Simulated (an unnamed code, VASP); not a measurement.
## Cross-check of PbC2 between VASP and the unnamed code

Wanted: the spread between two codes on one cell, functional and k mesh. The cell is invented: As first built, before any earlier steps moved the atoms (in the runner's words): it takes the CaC2 structure with some of its atoms replaced by other elements, volume scaled by an estimate. It may not be a known or stable phase. The cell is taken from a series of VASP runs on this material, whose earlier steps may have relaxed, scaled or displaced it; both programs get it as it stands.

Main program and level: unnamed code; plane waves, with VASP 6.6.1 beside it; band structure at HSE06.

**1. The starting structure**

Symmetry: I4/mmm, No. 139, tetragonal system. The conventional cell has a = 4.128 Å, b = 4.128 Å, c = 6.755 Å, α = 90.00°, β = 90.00°, γ = 90.00°. Nearest to Pb lie 2 C at 2.74 Å. Nearest to C lie 1 C at 1.27 Å and 1 Pb at 2.74 Å. As first built, before any earlier steps moved the atoms (in the runner's words): sites of the CaC2 structure (space group 139) filled with other elements, volume scaled by an estimate. Farther neighbours are not listed.

Structure file:

```cif
data_structure
_symmetry_space_group_name_H-M 'I4/mmm'
_symmetry_Int_Tables_number 139
_cell_length_a 4.1284
_cell_length_b 4.1284
_cell_length_c 6.7546
_cell_angle_alpha 90.000
_cell_angle_beta 90.000
_cell_angle_gamma 90.000
_cell_volume 115.12
loop_
_atom_site_label
_atom_site_type_symbol
_atom_site_symmetry_multiplicity
_atom_site_Wyckoff_symbol
_atom_site_fract_x
_atom_site_fract_y
_atom_site_fract_z
_atom_site_occupancy
Pb1 Pb 2 a 0.00000 0.00000 0.00000 1
C1 C 4 e 0.50000 0.50000 0.09404 1
```

**2. The unnamed code: band structure, HSE06**

The unnamed code runs on its default PAW (the set named soft_2) files.

The same path points are solved in both programs, so levels can be compared one by one.

Contents of input.yaml:

```yaml
crystal:
  lattice:
    - [-2.0641848795, 2.0641848795, 3.3773085415]
    - [2.0641848795, -2.0641848795, 3.3773085415]
    - [2.0641848795, 2.0641848795, -3.3773085415]
  atoms:
    - { symbol: Pb, position: [0.0, 0.0, 0.0] }
    - { symbol: C, position: [0.5940435273, 0.5940435273, 0.0] }
    - { symbol: C, position: [0.4059564727, 0.4059564727, 0.0] }
hamiltonian:
  xc: { exchange: pbe, correlation: pbe, exx: { coeff: 0.25, omega: 0.2 } }
  pseudopotentials: { kind: paw }
kpoints:
  mp_grid: { grid: [5, 5, 5] }
  band_path:
    path:
      - [0.0, 0.0, 0.0]
      - [0.0, 0.0, 0.5]
      - [-0.18678, 0.18678, 0.5]
      - [-0.34339, 0.34339, 0.34339]
      - [-0.13736, 0.13736, 0.13736]
      - [0.0, 0.0, 0.0]
      - [0.5, 0.5, -0.5]
      - [0.34339, 0.65661, -0.34339]
      - [0.0, 0.5, 0.0]
      - [0.25, 0.25, 0.25]
      - [0.5, 0.5, -0.18678]
      - [0.5, 0.5, -0.5]
      - [0.25, 0.25, 0.25]
    npoints: 1
scf:
  occupations: { method: gaussian, width: 0.02 }
  n_extra_bands: 7
output:
  forces: true
  stress: true
  eigenvalues: true
```

On the command line:

```console
dft run input.yaml --threads 4 --pin off --max-ram 9216MiB --backend cpu --events-out ev --progress --plain --runs-dir out
```

Numbers of over 12 decimals in the logs are rounded to 6 here.

The program printed:

```text
Warning: output.stress: scf.convergence.dr2_threshold = 1e-7 eV (the SCF's general default) is looser than the 3e-10 eV advised for a printed stress (1e-10 eV for each atom of the cell: 3). What an SCF threshold leaves in a stress goes as its square root, and in the free energy as the threshold itself, and one threshold admits the most on a small cell: [figures from the program's tests cut] Set scf.convergence.dr2_threshold to 3e-10 eV or tighter. The threshold is an SCF's pass mark: one that does not reach it within its budget of iterations ends unconverged, or closes short of it on a stop that the run arms, and scf.convergence.dr2_threshold's page says what that costs each kind of run
Warning: output.stress: scf.exx.energy_threshold = 1e-6 eV is looser than the 3e-8 eV advised for a stress under a hybrid functional (1e-8 eV for each atom of the cell: 3). Every SCF of the exchange loop can meet its threshold on dr2 while the loop round them stops early: no threshold on dr2 bounds what that leaves in the stress. Set scf.exx.energy_threshold to 3e-8 eV or tighter. The threshold is the loop's pass mark: a loop that does not reach it within its budget of cycles ends unconverged, and scf.exx.energy_threshold's page has the law
scf.n_extra_bands = 7 over 11 filled bands (N_el = 22.0): the run solves 18 bands
Engine: dft, x86_64-unknown-linux-gnu
Pseudopotentials: kind: paw
Pseudopotential: Pb, paw, valence charge 14, recommended cutoff 420 eV (normal), Pb.paw
Pseudopotential: C, paw, valence charge 4, recommended cutoff 420 eV (normal), C.paw
Functional definition: unnamed
  parameter a_1 = 0.25
  parameter omega_1 = 0.2/angstrom
  exchange = pbe_x + (-a_1)*pbe_x_sr(omega_1) + a_1*exact_x_sr(omega_1)
  correlation = pbe_c
Crystal: 3 atoms, lattice volume = 57.561 Å³
Basis set: ecut = 420 eV, 1159 PW (Γ), exchange–correlation on 60×60×60 points (8 copies of the dense FFT grid, shifted against one another)
Bands: 18, of which v1, the nominal top of the filled ones, is band 11 counted from 1 (10 counted from 0)
Symmetry: 16 space group operations
Space group: I4/mmm (ITA 139), of the structure as read, at distance tolerance 3.9e-5 Å
k-points: 18 of 125
Non-local potential: Pb, projectors of the file, l = 0: 2, l = 1: 2, l = 2: 2, l = 3: 2
Non-local potential: C, projectors of the file, l = 0: 2, l = 1: 2, l = 2: 1
PAW form: soft (Blöchl's): semilocal exchange-correlation on the pseudo side does not see the compensation charge
PAW frozen core: Pb, regenerated for the run's functional, and the local potential with it (the file was generated under x = pbe(κ = 0.804, μ = 0.219515), c = pbe(β = 0.066725))
PAW frozen core: C, regenerated for the run's functional, and the local potential with it (the file was generated under x = pbe(κ = 0.804, μ = 0.219515), c = pbe(β = 0.066725))
PAW one-centre angular grid: Pb, 590 points (default); XC on 64 Gauss nodes
PAW one-centre angular grid: C, 110 points (default); XC on 64 Gauss nodes
Initial density: superposition of atomic densities (neutral atoms: chi_scale 0, normalization atom), corrected by the library's trained network
Initial wavefunctions: pseudopotential atomic-orbital guess
Functional: x = pbe(κ = 0.804, μ = 0.219515), c = pbe(β = 0.066725), warm-up for x = pbe(κ = 0.804, μ = 0.219515) + 0.25 (exact − pbe) at short range (hse, ω = 0.2 Å⁻¹), c = pbe(β = 0.066725)
SCF iter   1: F=—  HF=-12404.649731 eV  |F-HF|=—  |Δ(HF+E_count)|=         —  Δρ=3.62e-3  dr2=4.26e-3  ethr=1.77e-3  ⟨swp⟩=11.4  Hψ=1553  notcnv=0
preconditioner: auto → none  [insulator: Δε(μ)=2.168 eV  Ē_g=16.600 eV  σ=0.020 eV  W_gap=1.00  n_scr=14 (ndim 8)  ℏωp=23.0 eV  f_vac=0.007  D(μ)=0.00/eV (n_scr^D=0)]
SCF iter   2: F=—  HF=-12404.651127 eV  |F-HF|=—  |Δ(HF+E_count)|=   1.40e-3  Δρ=1.45e-3  dr2=4.93e-4  ethr=1.94e-5  ⟨swp⟩=4.6  Hψ=857  notcnv=0  defer=17
iter 3 solved again at ethr=3.70e-8 eV; its pass at ethr=2.24e-6 eV (dr2=8.15e-6 eV) is discarded
SCF iter   3: F=-12404.651984 eV  HF=-12404.651944 eV  |F-HF|=3.92e-5  |Δ(HF+E_count)|=   8.17e-4  Δρ=1.98e-4  dr2=8.30e-6  ethr=3.70e-8  ⟨swp⟩=3.9  Hψ=1376  notcnv=0  defer=2
SCF 1 stopped early in 3 iterations: F = -12404.651984 eV  dr2 = 8.30e-6
  greatest PAW one-centre occupation: 0.983 electrons in one spin orbital (limit 2), on the Pb atom at site 0 (counted from 0), in its partial waves of l = 2
Initial density: handed on by an earlier stage of this run
Initial wavefunctions: those handed on with the density
Functional: x = pbe(κ = 0.804, μ = 0.219515) + 0.25 (exact − pbe) at short range (hse, ω = 0.2 Å⁻¹), c = pbe(β = 0.066725)
Exchange kernel: α = 0.2500, screened, ω = 0.2000 Å⁻¹, Wigner–Seitz truncation, v(0) = 1128.8549 eV·Å³, q-mesh 5×5×5, nearest image of the exchange supercell L = 20.64 Å, pair-density grid 18×18×18, without the augmentation charges, whose exchange is taken in its separable form by FFT convolution over the k-point mesh (sized by the pseudopotential files, 24×24×24 at the most), smooth part of the exact exchange by density-matrix convolution
Frozen-core exchange: fock
SCF iter   1: F=—  HF=-12408.060645 eV  |F-HF|=—  |Δ(HF+E_count)|=         —  Δρ=6.64e-3  dr2=1.49e-2  ethr=3.77e-7  ⟨swp⟩=8.7  Hψ=1806  notcnv=0
preconditioner: auto → none  [insulator: Δε(μ)=2.909 eV  Ē_g=18.725 eV  σ=0.020 eV  W_gap=1.00  n_scr=14 (ndim 8)  ℏωp=23.0 eV  f_vac=0.009  D(μ)=0.00/eV (n_scr^D=0)]
SCF iter   2: F=—  HF=-12408.055764 eV  |F-HF|=—  |Δ(HF+E_count)|=   4.88e-3  Δρ=2.36e-3  dr2=2.41e-3  ethr=3.77e-7  ⟨swp⟩=4.0  Hψ=1099  notcnv=0
SCF iter   3: F=—  HF=-12408.061440 eV  |F-HF|=—  |Δ(HF+E_count)|=   5.68e-3  Δρ=1.12e-3  dr2=4.11e-4  ethr=3.77e-7  ⟨swp⟩=4.2  Hψ=1041  notcnv=0
SCF iter   4: F=—  HF=-12408.061313 eV  |F-HF|=—  |Δ(HF+E_count)|=   1.27e-4  Δρ=1.46e-4  dr2=1.28e-5  ethr=3.77e-7  ⟨swp⟩=3.0  Hψ=711  notcnv=0
SCF iter   5: F=-12408.061371 eV  HF=-12408.061372 eV  |F-HF|=9.34e-7  |Δ(HF+E_count)|=   5.92e-5  Δρ=8.79e-5  dr2=2.56e-6  ethr=2.49e-8  ⟨swp⟩=4.2  Hψ=754  notcnv=0  defer=1
SCF 2 stopped early in 5 iterations: F = -12408.061371 eV  dr2 = 2.56e-6
  Residual-converged pass: ⟨swp⟩=3.7  Hψ=745  notcnv=0  max |occ|·‖R‖ = 6.6e-6 eV (tolerance 6.7e-6 eV)  dr2=2.56e-6  dr2_onsite=9.44e-8  max |Δocc| = 0.0e0
hybrid outer 1: dexx = +6.907e-3 eV, tail = 1.83e-5 eV
Exchange kernel: α = 0.2500, screened, ω = 0.2000 Å⁻¹, Wigner–Seitz truncation, v(0) = 1128.8549 eV·Å³, q-mesh 5×5×5, nearest image of the exchange supercell L = 20.64 Å, pair-density grid 18×18×18, without the augmentation charges, whose exchange is taken in its separable form by FFT convolution over the k-point mesh (sized by the pseudopotential files, 24×24×24 at the most), smooth part of the exact exchange by density-matrix convolution
Frozen-core exchange: fock
SCF iter   1: F=—  HF=-12408.061337 eV  |F-HF|=—  |Δ(HF+E_count)|=         —  Δρ=4.92e-5  dr2=1.58e-6  ethr=4.15e-7  ⟨swp⟩=4.8  Hψ=833  notcnv=0
preconditioner: auto → none  [insulator: Δε(μ)=2.921 eV  Ē_g=18.694 eV  σ=0.020 eV  W_gap=1.00  n_scr=14 (ndim 8)  ℏωp=23.0 eV  f_vac=0.010  D(μ)=0.00/eV (n_scr^D=0)]
SCF iter   2: F=—  HF=-12408.061336 eV  |F-HF|=—  |Δ(HF+E_count)|=   2.53e-7  Δρ=1.37e-5  dr2=9.79e-8  ethr=5.48e-9  ⟨swp⟩=3.9  Hψ=743  notcnv=0
SCF iter   3: F=—  HF=-12408.061336 eV  |F-HF|=—  |Δ(HF+E_count)|=   1.44e-7  Δρ=9.13e-6  dr2=3.12e-8  ethr=3.29e-10  ⟨swp⟩=4.1  Hψ=735  notcnv=0  defer=1
SCF iter   4: F=—  HF=-12408.061336 eV  |F-HF|=—  |Δ(HF+E_count)|=   1.83e-9  Δρ=3.66e-6  dr2=3.56e-9  ethr=1.23e-10  ⟨swp⟩=2.9  Hψ=590  notcnv=0  defer=2
SCF iter   5: F=-12408.061336 eV  HF=-12408.061336 eV  |F-HF|=8.51e-10  |Δ(HF+E_count)|=   6.44e-9  Δρ=1.10e-6  dr2=1.13e-9  ethr=1.15e-11  ⟨swp⟩=4.1  Hψ=801  notcnv=0  defer=1
SCF 3 converged in 5 iterations: F = -12408.061336 eV  dr2 = 1.13e-9
  Residual-converged pass: ⟨swp⟩=3.2  Hψ=698  notcnv=0  max |occ|·‖R‖ = 4.8e-7 eV (tolerance 5.4e-7 eV)  dr2=1.13e-9  dr2_onsite=1.04e-11  max |Δocc| = 0.0e0
hybrid outer 2: dexx = +1.839e-7 eV, tail = 6.01e-9 eV, Δε = 2.08e-3 eV (about 4.87e-5 eV left of the loop's levels), ΔF = 3.95e-3 eV/Å (tail 3.60e-4)
NSCF: frozen V_eff on 13 k-points
hybrid SCF converged: 2 outer / 10 inner (+3 warm-up), last move |dexx| = 1.84e-7 eV, tail = 6.01e-9 eV
Stability not checked: this state was not tested for a lower state beside it, because the functional holds exact exchange (a hybrid, or Hartree-Fock), whose exchange loop this test does not read (fock_operator; see scf.lower_state_search)
Free energy (F): -12408.061336 eV
Frozen-core exchange: fock
Harris-Foulkes:  -12408.061336 eV  (|F-HF|=8.51e-10)
Internal energy: -12408.061336 eV  (E = F + TS)
E sigma→0 (E₀):  -12408.061336 eV
Fermi energy:    7.212386 eV
--- Per-component energies (eV) ---
  E_band       = -120.355054
  E_kinetic    = 454.194129
  E_local      = -1394.190194  (includes V_loc(G=0)·N_el)
  E_nonlocal   = 405.272338
  E_hartree    = 519.046324
  E_xc         = -251.193395
  E_vxc        = -197.949407  (∫ρ·V_xc dr)
  E_exx        = -48.358856  (= α·E_x^exact, valence–valence)
  E_paw        = -10618.663025  (= ΣΔE_a)
  E_vpaw       = -329.057301  (= ΣTr[D̂ρ^β])
  E_aug_tail   = 0.000056  (compensation charges beyond the density's cutoff)
  E_ewald      = -1474.466534
  E_core_change = 0.297821  (= ΣΔE_core)
  E_smearing   = -0.000000  (= −TS)
  E_closure    = 0.000000  (closes the sum)
  Σ components = -12408.061336   (vs F -12408.061336, Δ=0.00e0)
--- Forces (eV/Å), atoms counted from 1 ---
  atom   1  Pb     0.00000000     0.00000000    -0.00000000
  atom   2  C      0.00000000     0.00000000    -0.90993748
  atom   3  C     -0.00000000     0.00000000     0.90993748
  max |Σ_I F_I| component: 1.39e-17 eV/Å
--- Stress (GPa, compression-positive) ---
       -0.730170       0.000000      -0.000000
        0.000000      -0.730170       0.000000
       -0.000000       0.000000      -4.068519
  P = ⅓ Tr σ = -1.8430 GPa (-18.430 kbar)
--- Band table (eV; the first three rows and the last of 18) ---
  k-point 0: bands = [... 7 lower, 1.5170, 3.3078, 3.3078, 5.6581, 10.5996, 10.8422, 10.8422, 12.4306, ... 3 higher]
  k-point 1: bands = [... 7 lower, 1.1566, 2.9281, 3.8795, 5.6311, 9.8117, 9.8736, 9.9725, 11.7011, ... 3 higher]
  k-point 2: bands = [... 7 lower, 0.5702, 1.7804, 2.3089, 5.1124, 9.0607, 11.0661, 11.2978, 11.7119, ... 3 higher]
  k-point 17: bands = [... 7 lower, -0.8693, 2.7209, 3.1114, 4.7518, 10.9937, 11.0015, 11.9120, 12.9311, ... 3 higher]
```

Elapsed: 27 s, on 4 threads of Intel Xeon Platinum 8488C (Sapphire Rapids), shared host; peak memory 1.2 GiB; 95 s of CPU time.

In the SCF lines HF is the Harris–Foulkes energy and dr2 the Hartree energy of the density residual, in eV; the loop may stop once dr2 is under the threshold and the program's other checks hold. Hψ counts applications of the Hamiltonian.

(Continued in part 2 of 2.)

[Lines on the potential files, build, host, timing and source positions are cut from VASP's logs without a mark.]

[Logs are printed without paths, hosts, clocks, repeated set-up lines and the standing remarks that a program may print on its own settings, such as how far it seeks lower states.]

[Hosts, paths, dates, database ids (printed as entryN), source tags and the programs' standing remarks are cut or masked in the printed files.]
